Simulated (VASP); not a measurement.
# PI2 (P-1) in VASP: single point with PBE

Aim: the single point of PI2 with PBE.

Program: VASP 6.6.1. These are calculated values, not measurements. Logs are shortened: lines on timing, memory, paths and dates and some standing lists are left out, and cuts for length are marked.

### Step 1. Starting point

The typed cell holds 6 atoms: a = 4.690 Å, b = 7.333 Å, c = 7.494 Å, α = 80.38°, β = 73.91°, γ = 80.52°.

The cell comes from a database or a generator and needn't be the stable form of this composition.

### Step 2. Single point, PBE

Contents of INCAR:

```
PREC = Accurate
ENCUT = 520
EDIFF = 1E-6
ISMEAR = 0
SIGMA = 0.1
LREAL = False
LASPH = True
NELM = 100
ALGO = Fast
ISIF = 2
LWAVE = False
LCHARG = False
GGA = PE
NBANDS = 28
```

Contents of KPOINTS:

```
regular mesh
0
Gamma
  4 4 4
```

Contents of POSCAR:

```
PI2
1.0
    4.6899681100      0.0000000000      0.0000000000
    1.2071981400      7.2328357700      0.0000000000
    2.0767352600      0.9230464100      7.1413145100
P I
2 4
Direct
    0.5968323900      0.1350703500      0.9635147500
    0.4031676100      0.8649296200      0.0364852400
    0.4395245900      0.2261026800      0.6680442700
    0.5604754100      0.7738972900      0.3319557300
    0.1924666300      0.3012201800      0.1905966600
    0.8075333800      0.6987798200      0.8094033600
```

Potentials or basis: VASP PAW PBE potentials, release 64 (P, I).

Launch:

```bash
$ cat potpaw_PBE.64/P/POTCAR potpaw_PBE.64/I/POTCAR > POTCAR
$ mpirun -np 1 vasp_std > vasp.out
```

OUTCAR:

```text
PREC = Accurate
   ENCUT = 520
   EDIFF = 1E-6
   ISMEAR = 0
   LREAL = False
   LASPH = True
   NELM = 100
   ISIF = 2
   GGA = PE

 ion  position               nearest neighbor table
   1  0.597  0.135  0.964-   2 2.24   5 2.47   3 2.48
   2  0.403  0.865  0.036-   1 2.24   6 2.47   4 2.48
   3  0.440  0.226  0.668-   1 2.48
   4  0.560  0.774  0.332-   2 2.48
   5  0.192  0.301  0.191-   1 2.47
   6  0.808  0.699  0.809-   2 2.47

  LATTYP: Found a triclinic cell.
 ALAT       =    17.0681768257
 B/A-ratio  =     0.9325408693
 C/A-ratio  =     1.0401033288
 COS(alpha) =     0.0084068946
 COS(beta)  =     0.6469284655
 COS(gamma) =     0.7663062915

  Lattice vectors:

 A1 = (  -7.6362404900,   5.3867429500, -14.2826290200)
 A2 = (  -4.3523070900,  13.5426251300,  -7.1413145100)
 A3 = (  -5.3606686600,  -9.0789285900, -14.2826290200)

Analysis of symmetry for initial positions (statically):
=====================================================================
 Subroutine PRICEL returns:
 Original cell was already a primitive cell.

 Routine SETGRP: Setting up the symmetry group for a
 triclinic supercell.

 Subroutine GETGRP returns: Found  2 space group operations
 (whereof  2 operations were pure point group operations)
 out of a pool of  2 trial point group operations.

The static configuration has the point symmetry S_2 .

Analysis of symmetry for dynamics (positions and initial velocities):
=====================================================================
 Subroutine PRICEL returns:
 Original cell was already a primitive cell.

 Routine SETGRP: Setting up the symmetry group for a
 triclinic supercell.

 Subroutine GETGRP returns: Found  2 space group operations
 (whereof  2 operations were pure point group operations)
 out of a pool of  2 trial point group operations.

The dynamic configuration has the point symmetry S_2 .

 Subroutine INISYM returns: Found  2 space group operations
 (whereof  2 operations are pure point group operations),
 and found     1 'primitive' translations

----------------------------------------------------------------------------------------

                                     Primitive cell

  volume of cell :     242.2460

  direct lattice vectors                    reciprocal lattice vectors
     4.689968110  0.000000000  0.000000000     0.213221066 -0.035587712 -0.057406041
     1.207198140  7.232835770  0.000000000     0.000000000  0.138258358 -0.017870503
     2.076735260  0.923046410  7.141314510     0.000000000  0.000000000  0.140030242

  length of vectors
     4.689968110  7.332887605  7.494212230     0.223663054  0.139408495  0.140030242

  position of ions in fractional coordinates (direct lattice)
     0.596832390  0.135070350  0.963514750
     0.403167610  0.864929620  0.036485240
     0.439524590  0.226102680  0.668044270
     0.560475410  0.773897290  0.331955730
     0.192466630  0.301220180  0.190596660
     0.807533380  0.698779820  0.809403360

  ion indices of the primitive-cell ions
   primitive index   ion index
                 1           1
                 2           2
                 3           3
                 4           4
                 5           5
                 6           6

----------------------------------------------------------------------------------------

 KPOINTS: regular mesh

Automatic generation of k-mesh.
 Grid dimensions read from file:
 generate k-points for:    4    4    4

 Generating k-lattice:

  Cartesian coordinates                     Fractional coordinates (reciprocal lattice)
     0.053305267 -0.008896928 -0.014351510     0.250000000  0.000000000  0.000000000
     0.000000000  0.034564590 -0.004467626     0.000000000  0.250000000  0.000000000
     0.000000000  0.000000000  0.035007561     0.000000000  0.000000000  0.250000000

  Length of vectors
     0.055915764  0.034852124  0.035007561

  Shift w.r.t. Gamma in fractional coordinates (k-lattice)
     0.000000000  0.000000000  0.000000000

 Subroutine IBZKPT returns following result:
 ===========================================

 Found     36 irreducible k-points:

 Following reciprocal coordinates:
            Coordinates               Weight
  0.000000  0.000000  0.000000      1.000000
  0.250000  0.000000  0.000000      2.000000
  0.500000  0.000000  0.000000      1.000000
  0.000000  0.250000 -0.000000      2.000000
  0.250000  0.250000  0.000000      2.000000
  0.500000  0.250000  0.000000      2.000000
[... 16 lines left out ...]
  0.000000 -0.250000  0.250000      2.000000
  0.250000 -0.250000  0.250000      2.000000
 [... further k-points ...]
   k-points           NKPTS =     36   k-points in BZ     NKDIM =     36   number of bands    NBANDS=     28
   number of dos      NEDOS =    301   number of ions     NIONS =      6
   total plane-waves  NPLWV = 112896
   dimension x,y,z NGX =    36 NGY =   56 NGZ =   56
   dimension x,y,z NGXF=    72 NGYF=  112 NGZF=  112
   ions per type =               2   4
   NGX,Y,Z   is equivalent  to a cutoff of  12.76, 12.70, 12.42 a.u.
   NGXF,Y,Z  is equivalent  to a cutoff of  25.52, 25.39, 24.85 a.u.
 SYSTEM =  unknown system
   PREC   = accura    normal or accurate (medium, high low for compatibility)
   ISTART =      0    job   : 0-new  1-cont  2-samecut
   ICHARG =      2    charge: 1-file 2-atom 10-const
   ISPIN  =      1    spin polarized calculation?
   LNONCOLLINEAR =      F non collinear calculations
   LSORBIT =      F    spin-orbit coupling
   LASPH  =      T    aspherical Exc in radial PAW
   ENCUT  =  520.0 eV  38.22 Ry    6.18 a.u.   8.72 13.63 13.93*2*pi/ulx,y,z
   NELM   =    100;   NELMIN=  2; NELMDL= -5     # of ELM steps
   EDIFF  = 0.1E-05   stopping-criterion for ELM
   LREAL  =      F    real-space projection
   EDIFFG = 0.1E-04   stopping-criterion for IOM
   NSW    =      0    number of steps for IOM
   IBRION =     -1    ionic relax: 0-MD 1-quasi-New 2-CG
   NFREE  =      0    steps in history (QN), initial steepest desc. (CG)
   ISIF   =      2    stress and relaxation
   ISYM   =      2    0-nonsym 1-usesym 2-fastsym
   POTIM  = 0.5000    time-step for ionic-motion
   TEBEG  =    0.0;   TEEND  =   0.0 temperature during run
   PSTRESS=    0.0 pullay stress
   NELECT =      38.0000    total number of electrons
   NUPDOWN=      -1.0000    fix difference up-down
   EMIN   =  10.00;   EMAX   =-10.00  energy-range for DOS
   EFERMI =   0.00;   METHOD = LEGACY
   ISMEAR =     0;   SIGMA  =   0.10  broadening in eV -4-tet -1-fermi 0-gaus
   EFERMI_NEDOS =   21; number of points for ismear=-14 and -15
   IALGO  =     68    algorithm
   IMIX   =      4    mixing-type and parameters
     AMIX     =   0.40;   BMIX     =  1.00
     AMIX_MAG =   1.60;   BMIX_MAG =  1.00
  volume/ion in A,a.u.               =      40.37       272.46
  Fermi-wavevector in a.u.,A,eV,Ry     =   0.882911  1.668461 10.606185  0.779533
  Thomas-Fermi vector in A             =   2.003607
   LORBIT       =      0    0 simple, 1 ext, 2 COOP (PROOUT), +10 PAW based schemes
   GGA     = PE    functional components
   LHFCALC =     F    Hartree Fock is set to
   AEXX    =    0.0000 exact exchange contribution
   IVDW    =     0    specifies the selected vdW correction
   LEPSILON=     F    determine dielectric tensor
   LRPA    =     F    only Hartree local field effects (RPA)
 non-spin polarized calculation
 RMM-DIIS sequential band-by-band and
 Gauss-broadening in eV      SIGMA  =   0.10
  energy-cutoff  :      520.00
  volume of cell :      242.25
 maximum number of plane-waves:      6548
 NGX is ok and might be reduce to    36
   NGX = 17   NGY = 27   NGZ = 27

 number of electron      37.9999999 magnetization

 Free energy of the ion-electron system (eV)
  ---------------------------------------------------
  ext. energy  EPLUGINS =         0.00000000
  ---------------------------------------------------
  free energy    TOTEN  =       -17.23226982 eV

  energy without entropy =      -17.23226982  energy(sigma->0) =      -17.23226982

 E-fermi :   2.4670     XC(G=0):  -7.6487

 val. band max:        2.0301566949   @ k =   0.5000   0.5000   0.5000
 cond. band min:       3.8184103850   @ k =   0.5000   0.5000   0.5000
 fundamental gap:      1.7882536901
 Fermi energy:         2.4670054650

 k-point     1 :       0.0000    0.0000    0.0000
  band No.  band energies     occupation
      1     -11.8787      2.00000
      2     -10.8037      2.00000
      3     -10.2072      2.00000
      4      -9.9721      2.00000
      5      -8.3313      2.00000
      6      -5.9700      2.00000
[... 20 lines left out ...]
     27       8.1705      0.00000
     28       8.2553      0.00000

 k-point     2 :       0.2500    0.0000    0.0000
  band No.  band energies     occupation
      1     -11.8018      2.00000
      2     -10.7787      2.00000
      3     -10.1828      2.00000
      4      -9.9861      2.00000
      5      -8.2646      2.00000
      6      -6.0670      2.00000
[... 20 lines left out ...]
     27       8.5202      0.00000
     28       9.0142      0.00000

 k-point     3 :       0.5000    0.0000    0.0000
  band No.  band energies     occupation
      1     -11.7185      2.00000
      2     -10.7576      2.00000
      3     -10.1515      2.00000
      4     -10.0060      2.00000
      5      -8.1954      2.00000
      6      -6.1853      2.00000
[... 20 lines left out ...]
     27       8.7384      0.00000
     28       9.0429      0.00000

 k-point     4 :       0.0000    0.2500   -0.0000
  band No.  band energies     occupation
      1     -11.8404      2.00000
      2     -10.8823      2.00000
      3     -10.1939      2.00000
      4      -9.9850      2.00000
      5      -8.2685      2.00000
      6      -5.9882      2.00000
[... 578 lines left out ...]
     27       8.4039      0.00000
     28       8.7717      0.00000

 k-point    23 :       0.0000   -0.2500    0.2500
  band No.  band energies     occupation
      1     -11.8067      2.00000
      2     -10.8514      2.00000
      3     -10.3034      2.00000
      4     -10.0379      2.00000
      5      -8.1595      2.00000
      6      -5.9232      2.00000
[... 20 lines left out ...]
     27       8.1924      0.00000
     28       8.5246      0.00000

 k-point    24 :       0.2500   -0.2500    0.2500
  band No.  band energies     occupation
      1     -11.7444      2.00000
      2     -10.8581      2.00000
      3     -10.2175      2.00000
      4     -10.0066      2.00000
      5      -8.1499      2.00000
      6      -6.0809      2.00000
[... 20 lines left out ...]
     27       8.5038      0.00000
     28       8.7163      0.00000

 [... further k-points ...]

------------------------ aborting loop because EDIFF is reached ----------------------------------------

  FORCE on cell =-STRESS in cart. coord.  units (eV):
  Direction    XX          YY          ZZ          XY          YZ          ZX
  --------------------------------------------------------------------------------------
  -------------------------------------------------------------------------------------
  Total        1.1710037      1.0416137      1.2855378     -0.0530238      0.1216464     -0.0547480
  in kB        7.7448354      6.8890700      8.5023461     -0.3506914      0.8045506     -0.3620947
  external PRESSURE =       7.7120838 kB  Pullay stress =       0.0000000 kB

 VOLUME and BASIS-vectors are now :
 -----------------------------------------------------------------------------
  energy-cutoff  :      520.00
  volume of cell :      242.25
      direct lattice vectors                 reciprocal lattice vectors
     4.689968110  0.000000000  0.000000000     0.213221066 -0.035587712 -0.057406041
     1.207198140  7.232835770  0.000000000     0.000000000  0.138258358 -0.017870503
     2.076735260  0.923046410  7.141314510     0.000000000  0.000000000  0.140030242

 POSITION                                       TOTAL-FORCE (eV/Angst)
 -----------------------------------------------------------------------------------
      4.96315      1.86631      6.88076         0.246855      0.017533     -0.010786
      3.01075      6.28957      0.26055        -0.246855     -0.017533      0.010786
      3.72166      2.25200      4.77071        -0.070338      0.006852     -0.122152
      4.25224      5.90388      2.37060         0.070338     -0.006852      0.122152
      1.66211      2.35461      1.36111        -0.077271      0.058102      0.120980
      6.31179      5.80128      5.78020         0.077271     -0.058102     -0.120980
 -----------------------------------------------------------------------------------
    total drift:                               -0.000018      0.000174     -0.000054

  FREE ENERGIE OF THE ION-ELECTRON SYSTEM (eV)
  ---------------------------------------------------
  free  energy   TOTEN  =       -17.2322698177 eV

  energy  without entropy=      -17.2322698177  energy(sigma->0) =      -17.23226982
```

Run time: 5.3 min. Hardware: 1 thread of Intel Xeon Platinum 8375C at 2.90GHz (Ice Lake), shared host; peak memory 0.44 GiB.

What came out:

* Free energy: -17.2323 eV
* Pressure: 0.8 GPa
* Largest force: 0.248 eV/Å
* Band gap on the k mesh: 1.79 eV, direct

Forces in eV/Å, atoms in the order of the input:
```
P    0.247  0.018 -0.011
P   -0.247 -0.018  0.011
I   -0.070  0.007 -0.122
I    0.070 -0.007  0.122
I   -0.077  0.058  0.121
I    0.077 -0.058 -0.121
```

Caveat: spin-orbit coupling is left out, which moves the levels of the heavy elements. A k mesh can miss the band edges.
